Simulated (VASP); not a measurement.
Wanted: the native input for a VASP 6.6.1 run.

```
Task                   : single point
Functional             : PBEsol
Potentials or basis    : VASP PAW PBE potentials, release 64 (Cu, Sn_d)
Cutoff                 : 520 eV
k mesh                 : 6 × 6 × 5
Occupations            : methfessel-paxton, width 0.05 eV
Spin                   : no spin polarisation
Dipole correction      : no
Further INCAR settings : ALGO = Normal; EDIFF = 1e-06; NBANDS = 33
```

The structure of CuSn (Sorosite) lies in POSCAR:

```
CuSn
1.0
    4.1900000000      0.0000000000      0.0000000000
   -2.0950000000      3.6286460000      0.0000000000
    0.0000000000      0.0000000000      5.0860000000
Cu Sn
2 2
Direct
    0.0000000000      0.0000000000      0.0000000000
    0.0000000000      0.0000000000      0.5000000000
    0.3333330000      0.6666670000      0.2500000000
    0.6666670000      0.3333330000      0.7500000000
```

One way to write it, as run:

INCAR

```
  ALGO = Normal
  EDIFF = 1E-6
  ENCUT = 520
  GGA = PS
  ISIF = 2
  ISMEAR = 1
  LASPH = True
  LCHARG = False
  LREAL = False
  LWAVE = False
  NBANDS = 33
  NELM = 100
  PREC = Accurate
  SIGMA = 0.05
```

KPOINTS

```
k-points
0
Gamma
  6 6 5
```

Potentials or basis: VASP PAW PBE potentials, release 64 (Cu, Sn_d).

Launch:

```console
$ cat potpaw_PBE.64/Cu/POTCAR potpaw_PBE.64/Sn_d/POTCAR > POTCAR
$ mpirun -np 1 vasp_std > vasp.out
```

Results of the run:

- Pressure: -4.4 GPa
- Band gap on the k mesh: none (metal or under the smearing width)

Caveat: the PAW data sets were made with another functional, which shifts forces and pressure a little.

Wall time 30 s on 1 thread of Intel(R) Xeon(R) Platinum 8488C (Sapphire Rapids) (shared host), peak memory 0.21 GiB.
